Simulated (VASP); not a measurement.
# EuZn (P1) in VASP: further runs, part 2 of 2

VASP 6.6.1. Earlier steps stand in the parts before.

## (3) Single point, PBEsol+D4, collinear spin, ferromagnetic start

This run uses another cell than the first one, of 27.60 Å³/atom.

Contents of INCAR:

```
PREC = Accurate
ENCUT = 520
EDIFF = 1E-6
ISMEAR = 1
SIGMA = 0.05
LREAL = F
LASPH = T
NELM = 150
ALGO = Normal
ISIF = 2
LWAVE = F
LCHARG = T
ISPIN = 2
MAGMOM = 7 0
LORBIT = 11
LMAXMIX = 6
GGA = PS
IVDW = 13
LELF = T
LVHAR = T
NBANDS = 26
```

Contents of KPOINTS:

```
regular mesh
0
Gamma
  5 5 5
```

Contents of POSCAR:

```
EuZn
1.0
    3.8062700000      0.0458400000     -0.0223500000
    0.0458400000      3.8214100000     -0.0118000000
   -0.0223500000     -0.0118000000      3.7954600000
Eu Zn
1 1
Direct
    0.9984500000      0.0103600000      0.9966400000
    0.5048500000      0.5070000000      0.4875900000
```

Potentials or basis: VASP PAW PBE potentials, release 64 (Eu, Zn).

Launch:

```
$ cat potpaw_PBE.64/Eu/POTCAR potpaw_PBE.64/Zn/POTCAR > POTCAR
$ mpirun -np 1 vasp_std > vasp.out
```

OUTCAR:

```text
PREC = Accurate
   ENCUT = 520
   EDIFF = 1E-6
   ISMEAR = 1
   LREAL = F
   LASPH = T
   NELM = 150
   ISIF = 2
   ISPIN = 2
   LORBIT = 11
   GGA = PS
   IVDW = 13

 ion  position               nearest neighbor table
   1  0.998  0.010  0.997-   2 3.24   2 3.26   2 3.27   2 3.29
   2  0.505  0.507  0.488-   1 3.24   1 3.26   1 3.27   1 3.29

  LATTYP: Found a triclinic cell.
 ALAT       =     3.8066116352
 B/A-ratio  =     1.3998743269
 C/A-ratio  =     0.9970925619
 COS(alpha) =     0.0039324391
 COS(beta)  =     0.0117966266
 COS(gamma) =     0.6970994723

  Lattice vectors:

 A1 = (   3.8062700000,   0.0458400000,  -0.0223500000)
 A2 = (   3.7604300000,  -3.7755700000,  -0.0105500000)
 A3 = (   0.0223500000,   0.0118000000,  -3.7954600000)

Analysis of symmetry for initial positions (statically):
=====================================================================
 Subroutine PRICEL returns:
 Original cell was already a primitive cell.

 Routine SETGRP: Setting up the symmetry group for a
 triclinic supercell.

 Subroutine GETGRP returns: Found  1 space group operations
 (whereof  1 operations were pure point group operations)
 out of a pool of  2 trial point group operations.

The static configuration has the point symmetry C_1 .

Analysis of symmetry for dynamics (positions and initial velocities):
=====================================================================
 Subroutine PRICEL returns:
 Original cell was already a primitive cell.

 Routine SETGRP: Setting up the symmetry group for a
 triclinic supercell.

 Subroutine GETGRP returns: Found  1 space group operations
 (whereof  1 operations were pure point group operations)
 out of a pool of  2 trial point group operations.

The dynamic configuration has the point symmetry C_1 .

Analysis of structural, dynamic, and magnetic symmetry:
=====================================================================
 Subroutine PRICEL returns:
 Original cell was already a primitive cell.

 Routine SETGRP: Setting up the symmetry group for a
 triclinic supercell.

 Subroutine GETGRP returns: Found  1 space group operations
 (whereof  1 operations were pure point group operations)
 out of a pool of  2 trial point group operations.

The overall configuration has the point symmetry C_1 .

 Subroutine INISYM returns: Found  1 space group operations
 (whereof  1 operations are pure point group operations),
 and found     1 'primitive' translations

----------------------------------------------------------------------------------------

                                     Primitive cell

  volume of cell :      55.1958

  direct lattice vectors                    reciprocal lattice vectors
     3.806270000  0.045840000 -0.022350000     0.262771332 -0.003147345  0.001537574
     0.045840000  3.821410000 -0.011800000    -0.003147345  0.261723724  0.000795160
    -0.022350000 -0.011800000  3.795460000     0.001537574  0.000795160  0.263484202

  length of vectors
     3.806611635  3.821703146  3.795544147     0.262794678  0.261743856  0.263489888

[... 64 lines left out ...]
   total plane-waves  NPLWV =  21952
   dimension x,y,z NGX =    28 NGY =   28 NGZ =   28
   dimension x,y,z NGXF=    56 NGYF=   56 NGZF=   56
   ions per type =               1   1
   NGX,Y,Z   is equivalent  to a cutoff of  12.23, 12.18, 12.26 a.u.
   NGXF,Y,Z  is equivalent  to a cutoff of  24.46, 24.36, 24.53 a.u.
 SYSTEM =  unknown system
   PREC   = accura    normal or accurate (medium, high low for compatibility)
   ISTART =      0    job   : 0-new  1-cont  2-samecut
   ICHARG =      2    charge: 1-file 2-atom 10-const
   ISPIN  =      2    spin polarized calculation?
   LNONCOLLINEAR =      F non collinear calculations
   LSORBIT =      F    spin-orbit coupling
   LASPH  =      T    aspherical Exc in radial PAW
   ENCUT  =  520.0 eV  38.22 Ry    6.18 a.u.   7.08  7.11  7.06*2*pi/ulx,y,z
   NELM   =    150;   NELMIN=  2; NELMDL= -5     # of ELM steps
   EDIFF  = 0.1E-05   stopping-criterion for ELM
   LREAL  =      F    real-space projection
[... 7 lines left out ...]
   TEBEG  =    0.0;   TEEND  =   0.0 temperature during run
   PSTRESS=    0.0 pullay stress
   NELECT =      29.0000    total number of electrons
   NUPDOWN=      -1.0000    fix difference up-down
   EMIN   =  10.00;   EMAX   =-10.00  energy-range for DOS
   EFERMI =   0.00;   METHOD = LEGACY
   ISMEAR =     1;   SIGMA  =   0.05  broadening in eV -4-tet -1-fermi 0-gaus
   EFERMI_NEDOS =   21; number of points for ismear=-14 and -15
   IALGO  =     38    algorithm
   IMIX   =      4    mixing-type and parameters
     AMIX     =   0.40;   BMIX     =  1.00
     AMIX_MAG =   1.60;   BMIX_MAG =  1.00
  volume/ion in A,a.u.               =      27.60       186.24
  Fermi-wavevector in a.u.,A,eV,Ry     =   1.321008  2.496344 23.743021  1.745063
  Thomas-Fermi vector in A             =   2.450793
   LORBIT       =     11    0 simple, 1 ext, 2 COOP (PROOUT), +10 PAW based schemes
   GGA     = PS    functional components
   LHFCALC =     F    Hartree Fock is set to
   AEXX    =    0.0000 exact exchange contribution
   IVDW    =    13    specifies the selected vdW correction
   LEPSILON=     F    determine dielectric tensor
   LRPA    =     F    only Hartree local field effects (RPA)
 spin polarized calculation
 Methfessel and Paxton  Order N= 1 SIGMA  =   0.05
  energy-cutoff  :      520.00
  volume of cell :       55.20
 maximum number of plane-waves:      1499
   NGX = 15   NGY = 15   NGZ = 15

 number of electron      29.0000001 magnetization       6.9887641

 Free energy of the ion-electron system (eV)
  ---------------------------------------------------
  ext. energy  EPLUGINS =         0.00000000
  ---------------------------------------------------
  free energy    TOTEN  =       -13.75038986 eV

  energy without entropy =      -13.74950764  energy(sigma->0) =      -13.75009578

 E-fermi :   2.0482     XC(G=0):  -9.9326

 val. band max:        2.0425668417   @ k =  -0.2000   0.4000   0.4000
 cond. band min:       2.0488925964   @ k =  -0.2000  -0.4000   0.4000
 fundamental gap:      0.0063257547
 Fermi energy:         2.0482176688

 spin component 1

 k-point     1 :       0.0000    0.0000    0.0000
  band No.  band energies     occupation
      1     -39.3583      1.00000
      2     -17.9894      1.00000
      3     -17.9768      1.00000
      4     -17.9644      1.00000
      5      -4.9172      1.00000
      6      -4.9150      1.00000
[... 685 lines left out ...]
     25      10.2792      0.00000
     26      10.5356      0.00000

 [... further k-points ...]

 spin component 2

 k-point     1 :       0.0000    0.0000    0.0000
  band No.  band energies     occupation
      1     -36.3149      1.00000
      2     -15.7420      1.00000
      3     -15.7261      1.00000
      4     -15.7105      1.00000
      5      -4.9062      1.00000
      6      -4.9054      1.00000
[... 685 lines left out ...]
     25      11.0172      0.00000
     26      11.1508      0.00000

 [... further k-points ...]

------------------------ aborting loop because EDIFF is reached ----------------------------------------

  DFT-D4 for vdW energy calculation

  Edisp (eV):   -0.26642

  FORCE on cell =-STRESS in cart. coord.  units (eV):
  Direction    XX          YY          ZZ          XY          YZ          ZX
  --------------------------------------------------------------------------------------
  -------------------------------------------------------------------------------------
  Total      -1.67586    -1.72107    -1.60565    -0.15288     0.03614     0.05930
  in kB     -48.64560   -49.95791   -46.60755    -4.43782     1.04910     1.72135
  external pressure =      -48.40 kB  Pullay stress =        0.00 kB

 VOLUME and BASIS-vectors are now :
 -----------------------------------------------------------------------------
  energy-cutoff  :      520.00
  volume of cell :       55.20
      direct lattice vectors                 reciprocal lattice vectors
     3.806270000  0.045840000 -0.022350000     0.262771332 -0.003147345  0.001537574
     0.045840000  3.821410000 -0.011800000    -0.003147345  0.261723724  0.000795160
    -0.022350000 -0.011800000  3.795460000     0.001537574  0.000795160  0.263484202

 POSITION                                       TOTAL-FORCE (eV/Angst)
 -----------------------------------------------------------------------------------
      3.77857      0.07360      3.76027         0.041654     -0.028300     -0.056433
      1.93394      1.95484      1.83336        -0.041654      0.028300      0.056433
 -----------------------------------------------------------------------------------
    total drift:                                0.000299      0.000552     -0.000221

  FREE ENERGIE OF THE ION-ELECTRON SYSTEM (eV)
  ---------------------------------------------------
  free  energy   TOTEN  =       -14.0168129473 eV

  energy  without entropy=      -14.0159307348  energy(sigma->0) =      -14.01651888

 total charge

# of ion       s       p       d       f       tot
--------------------------------------------------
    1        2.061   5.697   0.321   6.605  14.683
    2        0.690   0.310   9.694   0.000  10.694
--------------------------------------------------
tot          2.751   6.007  10.015   6.605  25.377

 magnetization (x)

# of ion       s       p       d       f       tot
--------------------------------------------------
    1       -0.003  -0.095   0.078   6.590   6.571
    2       -0.014   0.013   0.004   0.000   0.003
--------------------------------------------------
tot         -0.017  -0.082   0.082   6.590   6.574
```

stdout:

```text
POSCAR found type information on POSCAR EuZn
 POSCAR found :  2 types and       2 ions
 scaLAPACK will be used
 -----------------------------------------------------------------------------
|                                                                             |
|                                                                             |
|     You enforced a specific xc type in the INCAR file but a different       |
|     I HOPE YOU KNOW WHAT YOU ARE DOING!                                     |
|                                                                             |
 -----------------------------------------------------------------------------

 LDA part: xc-table for (Slater+PW92), standard interpolation
 POSCAR, INCAR and KPOINTS ok, starting setup
 FFT: planning ... GRIDC
 FFT: planning ... GRID_SOFT
 FFT: planning ... GRID
 WAVECAR not read
 entering main loop
```

Run time: 2.9 min. Hardware: 1 thread of Intel Xeon 6975P-C, shared host; peak memory 0.29 GiB.

What came out:

- Free energy: -14.0168 eV
- Pressure: -4.8 GPa
- Largest force: 0.076 eV/Å
- Band gap on the k mesh: zero (filled and empty bands overlap)
- Net moment: 6.99 μB per cell
- Site moments: Eu +6.57; Zn +0.00 μB
- Valence electrons inside the program's atomic spheres: Eu 14.68; Zn 10.69
- Dispersion energy per atom: -0.133 eV

Forces in eV/Å, atoms in the order of the input:
```
Eu   0.042 -0.028 -0.056
Zn  -0.042  0.028  0.056
```

Stress tensor (GPa, compression positive):
```
-4.86 -0.44  0.17
-0.44 -5.00  0.10
 0.17  0.10 -4.66
```

Levels at points of the mesh, in eV from the Fermi level:
Spin up:
```csv
k point,band 14,band 15,band 16,band 17,band 18,band 19,band 20,band 21,band 22,band 23
"(0.00, 0.00, 0.00)",-0.32,-0.32,-0.31,-0.27,0.28,0.29,4.35,4.43,4.48,4.56
```
Spin down:
```tsv
k point	band 9	band 10	band 11	band 12	band 13	band 14
(0.00, 0.00, 0.00)	-6.83	-6.07	1.03	1.04	3.56	3.59
```

Caveat: the cell stands under tension; the PAW data sets were made with another functional, which shifts forces and pressure a little; spin-orbit coupling is left out, which moves the levels of the heavy elements; semilocal functionals describe open f shells poorly, which spoils levels, moments and volumes.

## (4) Single point, PBEsol+D4, collinear spin, ferromagnetic start

This run uses another cell than the first one, of 27.60 Å³/atom.

Contents of INCAR:

```
ALGO = Normal
EDIFF = 1E-7
ENCUT = 520
GGA = PS
ISIF = 2
ISMEAR = 1
ISPIN = 2
IVDW = 13
LASPH = True
LCHARG = False
LMAXMIX = 6
LORBIT = 11
LREAL = False
LWAVE = False
MAGMOM = 7 0
NBANDS = 26
NELM = 150
PREC = Accurate
SIGMA = 0.05
```

Contents of KPOINTS:

```
k-points
0
Gamma
  5 5 5
```

POSCAR: that of step 3 with these lines changed.

```diff
@@ -9,2 +9,2 @@
     0.9984500000      0.0103600000      0.9966400000
-    0.5048500000      0.5070000000      0.4875900000
+    0.5061638567      0.5069842633      0.4875976879
```

Launch:

```
$ cat potpaw_PBE.64/Eu/POTCAR potpaw_PBE.64/Zn/POTCAR > POTCAR
$ mpirun -np 1 vasp_std > vasp.out
```

It took 3.2 min on 1 thread of Intel Xeon 6975P-C, shared host; peak memory 0.3 GiB.

It converged, with:

```yaml
Free_energy: -14.0166 eV
Pressure: -4.8 GPa
Largest_force: 0.081 eV/Å
Band_gap_on_the_k_mesh: zero (filled and empty bands overlap)
Net_moment: 6.99 μB per cell
Site_moments: Eu +6.57; Zn +0.00 μB
Valence_electrons_inside_the_program's_atomic_spheres: Eu 14.68; Zn 10.69
Dispersion_energy_per_atom: -0.133 eV
```

Forces on the atoms (eV/Å):
```
Eu   0.050 -0.029 -0.056
Zn  -0.050  0.029  0.056
```

Stress tensor (GPa, compression positive):
```
-4.85 -0.46  0.17
-0.46 -4.98  0.10
 0.17  0.10 -4.64
```

Levels at points of the mesh, in eV from the Fermi level:
Spin up:
```
           k point  band 14  band 15  band 16  band 17  band 18  band 19  band 20  band 21  band 22  band 23
(0.00, 0.00, 0.00)    -0.33    -0.32    -0.32    -0.27     0.29     0.29     4.35     4.43     4.48     4.56
```
Spin down:
| k point | band 7 | band 8 | band 9 | band 10 | band 11 | band 12 | band 13 | band 14 | band 15 | band 16 |
| --- | --- | --- | --- | --- | --- | --- | --- | --- | --- | --- |
| (0.00, 0.00, 0.00) | -6.85 | -6.85 | -6.83 | -6.07 | 1.03 | 1.04 | 3.56 | 3.59 | 3.62 | 4.25 |

Caveat: the cell stands under tension; the PAW data sets were made with another functional, which shifts forces and pressure a little; spin-orbit coupling is left out, which moves the levels of the heavy elements; semilocal functionals describe open f shells poorly, which spoils levels, moments and volumes.

## (5) Single point, PBEsol+D4, collinear spin, ferromagnetic start

This run uses another cell than the first one, of 27.60 Å³/atom.

Contents of INCAR:

```
SYSTEM = EuZn
PREC     = Accurate       ! precision mode
ENCUT    = 520            ! plane-wave cutoff, eV
EDIFF    = 1E-6           ! SCF threshold, eV
ISMEAR   = 1              ! smearing method
SIGMA    = 0.05           ! smearing width, eV
LREAL    = .FALSE.        ! projectors in reciprocal space
LASPH    = .TRUE.         ! aspherical terms in the spheres
NELM     = 150            ! most SCF steps
ALGO     = Normal         ! electronic algorithm
ISIF     = 2              ! what is computed and relaxed
LWAVE    = .FALSE.        ! write WAVECAR
LCHARG   = .FALSE.        ! write CHGCAR
ISPIN    = 2              ! spin polarisation
MAGMOM   = 7 0            ! initial moments
LORBIT   = 11             ! projections on sites
LMAXMIX  = 6              ! l up to which the mixer works
GGA      = PS             ! functional
IVDW     = 13             ! dispersion correction
NBANDS   = 26             ! bands
```

Contents of KPOINTS:

```
regular mesh
0
G
  5 5 5
  0 0 0
```

POSCAR: that of step 4 with these lines changed.

```diff
@@ -9,2 +9,2 @@
     0.9984500000      0.0103600000      0.9966400000
-    0.5061638567      0.5069842633      0.4875976879
+    0.5035361433      0.5070157367      0.4875823121
```

Launch:

```
$ cat potpaw_PBE.64/Eu/POTCAR potpaw_PBE.64/Zn/POTCAR > POTCAR
$ mpirun -np 1 vasp_std > vasp.out
```

It took 3.3 min on 1 thread of Intel Xeon 6975P-C, shared host; peak memory 0.3 GiB.

The run converged. Its results:

* Free energy: -14.0170 eV
* Pressure: -4.8 GPa
* Largest force: 0.071 eV/Å
* Band gap on the k mesh: zero (filled and empty bands overlap)
* Net moment: 6.99 μB per cell
* Site moments: Eu +6.57; Zn +0.00 μB
* Valence electrons inside the program's atomic spheres: Eu 14.68; Zn 10.69
* Dispersion energy per atom: -0.133 eV

Forces on the atoms (eV/Å):
```
Eu   0.033 -0.027 -0.057
Zn  -0.033  0.027  0.057
```

Stress tensor (GPa, compression positive):
```
-4.87 -0.44  0.18
-0.44 -5.00  0.10
 0.18  0.10 -4.66
```

Levels at points of the mesh, in eV from the Fermi level:
Spin up:
| k point | band 15 | band 16 | band 17 | band 18 | band 19 | band 20 | band 21 | band 22 |
| --- | --- | --- | --- | --- | --- | --- | --- | --- |
| (0.00, 0.00, 0.00) | -0.32 | -0.31 | -0.27 | 0.29 | 0.29 | 4.36 | 4.43 | 4.48 |
Spin down:
```tsv
k point	band 9	band 10	band 11	band 12	band 13	band 14
(0.00, 0.00, 0.00)	-6.83	-6.07	1.03	1.04	3.56	3.59
```

Caveat: the cell stands under tension; the PAW data sets were made with another functional, which shifts forces and pressure a little; spin-orbit coupling is left out, which moves the levels of the heavy elements; semilocal functionals describe open f shells poorly, which spoils levels, moments and volumes. The state reached can hang on the start; a lower one may exist.

## (6) Summary

| cell | gap on the mesh (eV) | pressure (GPa) | moment (μB) | largest force (eV/Å) |
| --- | --- | --- | --- | --- |
| a = 3.800, b = 3.815, c = 3.789 Å, angles 90.4, 90.7, 88.6°, 2 atoms, atomic positions A | none | -4.8 | 6.98 | 0.08 |
| a = 3.807, b = 3.822, c = 3.796 Å, angles 90.4, 90.7, 88.6°, 2 atoms, atomic positions A | none | -4.8 | 6.99 | 0.08 |
| a = 3.807, b = 3.822, c = 3.796 Å, angles 90.4, 90.7, 88.6°, 2 atoms, atomic positions B | none | -4.8 | 6.99 | 0.08 |
| a = 3.807, b = 3.822, c = 3.796 Å, angles 90.4, 90.7, 88.6°, 2 atoms, atomic positions C | none | -4.8 | 6.99 | 0.07 |

Alike in all rows: task single point; level PBEsol+D4; potentials or basis VASP PAW PBE potentials, release 64 (Eu, Zn); spin collinear, ferromagnetic start; k mesh 5 × 5 × 5; cutoff (eV) 520; smearing methfessel-paxton 0.05 eV.

Caveats: the cell stands under tension; the PAW data sets were made with another functional, which shifts forces and pressure a little; spin-orbit coupling is left out, which moves the levels of the heavy elements; semilocal functionals describe open f shells poorly, which spoils levels, moments and volumes.

Absolute energies hang on the potentials; compare differences alone.
